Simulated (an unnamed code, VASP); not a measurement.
# Al2O3 (partly crystallised Al2O3 at 2000 K): VASP beside the unnamed code

One calculation is typed for both programs; each brings its own data sets. How far apart do they land? The cell is taken from a series of runs on this material, whose earlier steps may have relaxed, scaled, displaced or heated it; both programs get it as it stands.

Program: the unnamed code. Level of theory: plane waves, with VASP 6.6.1 beside it; RPBE. Results are calculated unless marked as measured.

### 1. The structure

The cell holds 150 atoms: 60 Al and 90 O. Cell: a = 11.325 Å, b = 11.325 Å, c = 11.325 Å, α = 90.0°, β = 90.0°, γ = 90.0°. As first built, before any earlier steps moved the atoms or strained the cell (in the runner's words): 150 atoms (60 Al, 90 O) placed at random at 3 g/cm^3, melted at 5000 K for 10 ps at fixed volume with the Morse and Coulomb pair potential with partial charges (Pedone, Malavasi, Menziani, Cormack and Segre, J. Phys. Chem. B 110, 11780 (2006)). Snapshot at the end of a hold of 10 ps at 2000 K and zero pressure.

### 2. The unnamed code: single point, RPBE

The unnamed code runs on its PAW soft_1 files.

With cell and atoms fixed, the geometry can't cause a difference; cores, projectors, grids and the points listed under the comparison can.

Contents of input.yaml:

```yaml
crystal:
  lattice:
    - [11.32468, 0.0, 0.0]
    - [0.0, 11.32468, 0.0]
    - [0.0, 0.0, 11.32468]
  atoms:
    - { symbol: Al, position: [0.33603, 0.95046, 0.7202] }
    - { symbol: Al, position: [0.30046, 0.99129, 0.15804] }
    - { symbol: Al, position: [0.26788, 0.66269, 0.40821] }
    - { symbol: Al, position: [0.77898, 0.93524, 0.76681] }
    - { symbol: Al, position: [0.80551, 0.94629, 0.23224] }
    - { symbol: Al, position: [0.2029, 0.42629, 0.21842] }
    - { symbol: Al, position: [0.58659, 0.30318, 0.69864] }
    - { symbol: Al, position: [0.84143, 0.19745, 0.80919] }
    - { symbol: Al, position: [0.37103, 0.23496, 0.57866] }
    - { symbol: Al, position: [0.14821, 0.80471, 0.2333] }
    - { symbol: Al, position: [0.50809, 0.75414, 0.38345] }
    - { symbol: Al, position: [0.95378, 0.75993, 0.85562] }
    - { symbol: Al, position: [0.43731, 0.77691, 0.61386] }
    - { symbol: Al, position: [0.57012, 0.03977, 0.35267] }
    - { symbol: Al, position: [0.0651, 0.2478, 0.17462] }
    - { symbol: Al, position: [0.32614, 0.58439, 0.95904] }
    - { symbol: Al, position: [0.062, 0.76825, 0.58265] }
    - { symbol: Al, position: [0.72799, 0.7973, 0.00102] }
    - { symbol: Al, position: [0.27038, 0.62541, 0.66906] }
    - { symbol: Al, position: [0.69472, 0.49285, 0.2554] }
    - { symbol: Al, position: [0.43652, 0.47664, 0.52298] }
    - { symbol: Al, position: [0.6679, 0.76908, 0.63306] }
    - { symbol: Al, position: [0.32289, 0.24644, 0.05874] }
    - { symbol: Al, position: [0.74468, 0.71073, 0.25194] }
    - { symbol: Al, position: [0.83823, 0.19362, 0.57906] }
    - { symbol: Al, position: [0.34467, 0.3843, 0.80407] }
    - { symbol: Al, position: [0.18903, 0.8241, 0.94471] }
    - { symbol: Al, position: [0.96821, 0.46684, 0.3088] }
    - { symbol: Al, position: [0.07922, 0.28641, 0.67738] }
    - { symbol: Al, position: [0.46036, 0.51694, 0.26681] }
[... 114 atom lines left out ...]
    - { symbol: O, position: [0.9413, 0.67945, 0.52676] }
    - { symbol: O, position: [0.11983, 0.69181, 0.86834] }
    - { symbol: O, position: [0.39557, 0.36936, 0.19929] }
    - { symbol: O, position: [0.8431, 0.46161, 0.54547] }
    - { symbol: O, position: [0.68926, 0.6163, 0.65541] }
    - { symbol: O, position: [0.06888, 0.47153, 0.43988] }
kpoints:
  mp_grid: { grid: [1, 1, 1] }
hamiltonian:
  xc: rpbe
  pseudopotentials: { kind: paw, paw: { folder: soft_1 } }
scf:
  occupations: { method: fermi_dirac, width: 0.172 }
output:
  forces: true
```

On the command line:

```
$ dft run input.yaml --threads 4 --pin off --max-ram 8192MiB --backend cpu --events-out ev --progress --plain --runs-dir out
```

Numbers of over 12 decimals in the logs are rounded to 6 here.

Log:

```text
band count auto-derived: 523 (N_el = 720.0; filled up to band 360; 510 by the electrons, moments and atoms)
Engine: dft, aarch64-unknown-linux-gnu
Pseudopotentials: kind: paw
Pseudopotential: Al, paw, valence charge 3, recommended cutoff 420 eV (normal), soft_1/Al.paw
Pseudopotential: O, paw, valence charge 6, recommended cutoff 420 eV (normal), soft_1/O.paw
Functional definition: RPBE
  parameter kappa = 0.804
  parameter beta = 0.066725
  exchange = rpbe_x(kappa = kappa, mu = beta*pi^2/3)
  correlation = pbe_c(beta = beta)
Crystal: 150 atoms, lattice volume = 1452.372 Å³
Basis set: ecut = 420 eV, 28425 PW (Γ), exchange–correlation on 160×160×160 points (8 copies of the dense FFT grid, shifted against one another)
Bands: 523, of which v1, the nominal top of the filled ones, is band 360 counted from 1 (359 counted from 0)
Symmetry: 1 space group operations
Space group: P1 (ITA 1), of the structure as read, at distance tolerance 1.1e-4 Å
k-points: 1
Non-local potential: Al, projectors of the file, l = 0: 2, l = 1: 2, l = 2: 1
Non-local potential: O, projectors of the file, l = 0: 2, l = 1: 2, l = 2: 1
PAW form: soft (Blöchl's): semilocal exchange-correlation on the pseudo side does not see the compensation charge
PAW frozen core: Al, regenerated for the run's functional, and the local potential with it (the file was generated under x = pbe(κ = 0.804, μ = 0.219515), c = pbe(β = 0.066725))
PAW frozen core: O, regenerated for the run's functional, and the local potential with it (the file was generated under x = pbe(κ = 0.804, μ = 0.219515), c = pbe(β = 0.066725))
PAW one-centre angular grid: Al, 110 points (default); XC on 64 Gauss nodes
PAW one-centre angular grid: O, 110 points (default); XC on 64 Gauss nodes
Initial density: superposition of atomic densities (chi_scale 0.1, normalization cell, long waves kept (reshape's long-wave potential 0.12 eV rms))
Initial wavefunctions: pseudopotential atomic-orbital guess
Functional: x = rpbe, c = pbe(β = 0.066725)
SCF iter   1: F=—  HF=-83872.386759 eV  |F-HF|=—  |Δ(HF+E_count)|=         —  Δρ=1.40e-1  dr2=2.88e2  ethr=3.10e-3  ⟨swp⟩=5.0  Hψ=2106  notcnv=0  defer=91
preconditioner: auto → Resta (q_TF=auto, 2.427 Å⁻¹)  ε∞=3.3  [insulator: Δε(μ)=3.871 eV  Ē_g=17.400 eV  σ=0.172 eV  W_gap=1.00  n_scr=364 (ndim 8)  ℏωp=26.1 eV  f_vac=0.000  D(μ)=0.00/eV (n_scr^D=0)  ε∞_Penn≈3.3]
SCF iter   2: F=—  HF=-83805.256592 eV  |F-HF|=—  |Δ(HF+E_count)|=    6.71e1  Δρ=5.11e-2  dr2=4.37e1  ethr=3.10e-3  ⟨swp⟩=3.0  Hψ=1002  notcnv=0  defer=143
SCF iter   3: F=—  HF=-83795.699029 eV  |F-HF|=—  |Δ(HF+E_count)|=    9.56e0  Δρ=1.61e-2  dr2=3.00e0  ethr=3.10e-3  ⟨swp⟩=4.0  Hψ=996  notcnv=0  defer=136
SCF iter   4: F=—  HF=-83795.849552 eV  |F-HF|=—  |Δ(HF+E_count)|=   1.51e-1  Δρ=1.79e-3  dr2=5.02e-2  ethr=4.17e-4  ⟨swp⟩=3.0  Hψ=774  notcnv=0  defer=136
SCF iter   5: F=—  HF=-83795.903475 eV  |F-HF|=—  |Δ(HF+E_count)|=   5.39e-2  Δρ=6.05e-4  dr2=5.15e-3  ethr=6.97e-6  ⟨swp⟩=2.0  Hψ=740  notcnv=0  defer=136
SCF iter   6: F=—  HF=-83795.908870 eV  |F-HF|=—  |Δ(HF+E_count)|=   5.39e-3  Δρ=1.86e-4  dr2=6.14e-4  ethr=7.15e-7  ⟨swp⟩=2.0  Hψ=743  notcnv=0  defer=136
SCF iter   7: F=—  HF=-83795.909625 eV  |F-HF|=—  |Δ(HF+E_count)|=   7.55e-4  Δρ=4.67e-5  dr2=3.98e-5  ethr=8.52e-8  ⟨swp⟩=3.0  Hψ=735  notcnv=0  defer=136
SCF iter   8: F=—  HF=-83795.907559 eV  |F-HF|=—  |Δ(HF+E_count)|=   2.07e-3  Δρ=2.01e-5  dr2=5.17e-6  ethr=5.52e-9  ⟨swp⟩=3.0  Hψ=885  notcnv=0  defer=136
SCF iter   9: F=—  HF=-83795.907564 eV  |F-HF|=—  |Δ(HF+E_count)|=   5.54e-6  Δρ=6.42e-6  dr2=6.23e-7  ethr=7.18e-10  ⟨swp⟩=3.0  Hψ=743  notcnv=0  defer=136
SCF iter  10: F=-83795.907565 eV  HF=-83795.907565 eV  |F-HF|=4.29e-8  |Δ(HF+E_count)|=   7.98e-7  Δρ=1.79e-6  dr2=4.26e-8  ethr=1.39e-11  ⟨swp⟩=4.0  Hψ=1517  notcnv=0
SCF 1 converged in 10 iterations: F = -83795.907565 eV  dr2 = 4.26e-8
  greatest PAW one-centre occupation: 0.875 electrons in one spin orbital (limit 2), on the O atom at site 115 (counted from 0), in its partial waves of l = 0
SCF converged after 10 iterations
Free energy (F): -83795.907565 eV
Harris-Foulkes:  -83795.907565 eV  (|F-HF|=4.29e-8)
Internal energy: -83795.849670 eV  (E = F + TS)
E sigma→0 (E₀):  -83795.878617 eV
Entropy (-TS):   -0.057895 eV (-0.386 meV/atom)
Fermi energy:    8.761122 eV
--- Per-component energies (eV) ---
  E_band       = 6.145495
  E_kinetic    = 17102.080482
  E_local      = -34110.103421  (includes V_loc(G=0)·N_el)
  E_nonlocal   = 5217.638276
  E_hartree    = 13055.792378
  E_xc         = -8891.265587
  E_vxc        = -10181.424613  (∫ρ·V_xc dr)
  E_paw        = -43173.634359  (= ΣΔE_a)
  E_vpaw       = -4133.707362  (= ΣTr[D̂ρ^β])
  E_aug_tail   = 0.070386  (compensation charges beyond the density's cutoff)
  E_ewald      = -32993.511029
  E_core_change = -2.916797  (= ΣΔE_core)
  E_smearing   = -0.057895  (= −TS)
  E_closure    = -0.000000  (closes the sum)
  Σ components = -83795.907565   (vs F -83795.907565, Δ=0.00e0)
--- Forces (eV/Å), atoms counted from 1 ---
  atom   1  Al    -8.41098840    -0.64751305    -0.07292633
  atom   2  Al    -4.64792624     3.21747724     2.97995550
  atom   3  Al     0.62796276    -2.92073109    -5.68736877
  atom   4  Al     2.74925277     1.76845481     0.55051579
  atom   5  Al     3.50659982     0.46755476     0.00892686
  atom   6  Al     4.28985538    -0.88803288    -2.11232179
  atom   7  Al     0.57895601    -4.80642624    -4.24607881
  atom   8  Al     2.57385523    -0.32518260     3.35060789
  atom   9  Al     0.98913689    -0.64703963     1.89491941
  atom  10  Al     3.40550539     0.68736922     0.33185891
  atom  11  Al    -2.53512515    -0.59070060    -4.85542922
  atom  12  Al     1.66983872    -0.12646990    -0.90782775
  atom  13  Al     1.91478854    -0.18263032     2.22075861
  atom  14  Al     0.80389243     0.95192675    -2.10594289
  atom  15  Al     0.29496909     0.36284694     0.24531828
  atom  16  Al     0.00206806     1.27958713    -1.49651869
  atom  17  Al    -4.85509323     6.42194012    -0.71626596
  atom  18  Al    -3.11915563    -0.26229109    -1.39500255
  atom  19  Al     4.96322105     0.31826656     1.50296058
  atom  20  Al    -1.69437728     1.08901846     1.24653264
  atom  21  Al     3.12239932     1.00286152     1.20206566
  atom  22  Al     1.40020951    -1.42130069    -2.34086836
  atom  23  Al     2.83107409    -0.53050370    -0.81517636
  atom  24  Al    -2.62313624    -3.28080892     2.08240653
[...]
atom 143  O      0.63761394     0.50478583     0.23028983
  atom 144  O     -1.17285173     1.56092117    -4.63014018
  atom 145  O     -0.27456662    -0.72563702    -0.68827671
  atom 146  O     -1.34066343     0.66388457     0.53376357
  atom 147  O     -0.19885582    -1.38255883     0.85163618
  atom 148  O     -2.29483352    -1.65691762    -1.06344099
  atom 149  O      1.50485949     0.00550868    -1.89350302
  atom 150  O     -6.61505948     1.76192766    -2.75695169
  max |Σ_I F_I| component: 7.87e-5 eV/Å
```

Wall time 19 s (4 threads of Arm Neoverse V2, shared host); peak memory 2.1 GiB.

### 3. VASP: single point, RPBE

The same cell, functional, mesh and smearing now go to VASP, with its own data sets.

Lines of VASP's logs that name or quote its potential files are left out.

Contents of INCAR:

```
SYSTEM = Al2O3
PREC = Accurate
ENCUT = 520
EDIFF = 1E-06
NELM = 120
ISMEAR = -1
SIGMA = 0.172
LREAL = Auto
ALGO = Normal
GGA = RP
NBANDS = 465
LORBIT = 11
LWAVE = .FALSE.
LCHARG = .FALSE.
ISIF = 2
LASPH = .TRUE.
GGA_COMPAT = .FALSE.
EFERMI = MIDGAP
```

Contents of POSCAR:

```
Al2O3
1.0
   11.3246800000      0.0000000000      0.0000000000
    0.0000000000     11.3246800000      0.0000000000
    0.0000000000      0.0000000000     11.3246800000
Al O
60 90
Direct
    0.3360300000      0.9504600000      0.7202000000
    0.3004600000      0.9912900000      0.1580400000
    0.2678800000      0.6626900000      0.4082100000
    0.7789800000      0.9352400000      0.7668100000
    0.8055100000      0.9462900000      0.2322400000
    0.2029000000      0.4262900000      0.2184200000
    0.5865900000      0.3031800000      0.6986400000
    0.8414300000      0.1974500000      0.8091900000
    0.3710300000      0.2349600000      0.5786600000
    0.1482100000      0.8047100000      0.2333000000
    0.5080900000      0.7541400000      0.3834500000
    0.9537800000      0.7599300000      0.8556200000
    0.4373100000      0.7769100000      0.6138600000
    0.5701200000      0.0397700000      0.3526700000
    0.0651000000      0.2478000000      0.1746200000
    0.3261400000      0.5843900000      0.9590400000
    0.0620000000      0.7682500000      0.5826500000
    0.7279900000      0.7973000000      0.0010200000
    0.2703800000      0.6254100000      0.6690600000
    0.6947200000      0.4928500000      0.2554000000
    0.4365200000      0.4766400000      0.5229800000
    0.6679000000      0.7690800000      0.6330600000
    0.3228900000      0.2464400000      0.0587400000
    0.7446800000      0.7107300000      0.2519400000
    0.8382300000      0.1936200000      0.5790600000
    0.3446700000      0.3843000000      0.8040700000
    0.1890300000      0.8241000000      0.9447100000
    0.9682100000      0.4668400000      0.3088000000
    0.0792200000      0.2864100000      0.6773800000
    0.4603600000      0.5169400000      0.2668100000
[... 114 atom lines left out ...]
    0.9413000000      0.6794500000      0.5267600000
    0.1198300000      0.6918100000      0.8683400000
    0.3955700000      0.3693600000      0.1992900000
    0.8431000000      0.4616100000      0.5454700000
    0.6892600000      0.6163000000      0.6554100000
    0.0688800000      0.4715300000      0.4398800000
```

Contents of KPOINTS:

```
Automatic mesh
0
Gamma
1 1 1
0 0 0
```

PAW data sets: Al and O (PBE family, release 64).

On the command line:

```
$ export OMP_NUM_THREADS=3
$ mpirun -np 1 vasp_gam
```

Log:

```text
[banner, memory and clock lines left out]
running    1 mpi-ranks, on    1 nodes
[...]
Offloading initialized ...    1 GPUs detected
[...]
|                                                                             |
|               ----> ADVICE to this user running VASP <----                  |
|                                                                             |
|     You enforced a specific xc type in the INCAR file but a different       |
|     [... a line on the potential file left out ...]
|     I HOPE YOU KNOW WHAT YOU ARE DOING!                                     |
|                                                                             |

 LDA part: xc-table for (Slater+PW92), standard interpolation
 POSCAR, INCAR and KPOINTS ok, starting setup
[...]
entering main loop
       N       E                     dE             d eps       ncg     rms          rms(c)
DAV:   1     0.614716018411E+04    0.61472E+04   -0.43189E+05   946   0.155E+03
DAV:   2    -0.639973905140E+03   -0.67871E+04   -0.65241E+04  1131   0.371E+02
DAV:   3    -0.114023411967E+04   -0.50026E+03   -0.49632E+03  1092   0.104E+02
DAV:   4    -0.114864743838E+04   -0.84133E+01   -0.83777E+01  1092   0.149E+01
[...]
DAV:  16    -0.991938341576E+03   -0.13760E-04   -0.72818E-05  1036   0.215E-02    0.870E-03
DAV:  17    -0.991938343843E+03   -0.22675E-05   -0.27294E-05  1108   0.128E-02    0.746E-03
DAV:  18    -0.991938344622E+03   -0.77898E-06   -0.79081E-06  1028   0.522E-03
   1 F= -.99193834E+03 E0= -.99190901E+03  d E =-.586699E-01
```

From OUTCAR (step 3):

```text
  FREE ENERGIE OF THE ION-ELECTRON SYSTEM (eV)
  ---------------------------------------------------
  free  energy   TOTEN  =      -991.9383446221 eV

  energy  without entropy=     -991.8796746857  energy(sigma->0) =     -991.90900965
```

The run ends at a pressure of 17.28 GPa, with forces up to 12 eV/Å.

### 4. Side by side

Known differences besides the potentials themselves: the cutoff is 420 eV in the unnamed code and 520 eV in VASP (PREC = Accurate, projectors in real space); the unnamed code makes its cores anew for this functional, VASP keeps those of its PBE data sets. Total energies have different zeros and are not compared.

The two programs side by side:

```tsv
quantity	unnamed code	VASP	difference
gap on the k mesh (eV)	1.487	1.482	+0.004
```

Forces on 8 of the 150 atoms, those with the largest forces and the largest differences (eV/Å; atoms numbered as in POSCAR):

```tsv
atom	unnamed code x, y, z	VASP x, y, z
Al42	3.602, 6.886, -6.438	3.595, 6.927, -6.452
Al44	-5.485, -3.431, -7.671	-5.485, -3.403, -7.682
Al55	10.039, -2.263, 0.392	10.124, -2.267, 0.399
Al60	-10.625, 3.340, 4.076	-10.643, 3.336, 4.071
O68	-10.181, 3.518, -0.671	-10.253, 3.523, -0.682
O86	6.826, 1.304, 6.870	6.839, 1.317, 6.903
O108	0.902, -9.811, -1.959	0.903, -9.875, -1.967
O150	-6.615, 1.762, -2.757	-6.690, 1.783, -2.807
```

The forces differ by 17 meV/Å r.m.s., which is 0.7 % of the r.m.s. force of 2.528 eV/Å (both taken over all components). A gap on the mesh is an upper bound, since the band edges may lie between its points.

### 5. Outcome

- r.m.s. force difference (single point, RPBE): 0.67 % of the r.m.s. force

**Reading.** The r.m.s. force difference is 0.67 % of the r.m.s. force (single point, RPBE), within the 3 % picked in this series as the mark of a large difference. How closely two codes agree says nothing of how well the functional describes the real material.

[Lines on the potential files, build, host, timing and source positions are cut from VASP's logs without a mark.]

[Logs are printed without paths, hosts, clocks, repeated set-up lines and the standing remarks that a program may print on its own settings, such as how far it seeks lower states.]

[Hosts, paths, dates, database ids (printed as entryN), source tags and the programs' standing remarks are cut or masked in the printed files.]

[VASP runs that did not converge can be left out without a line of their own.]
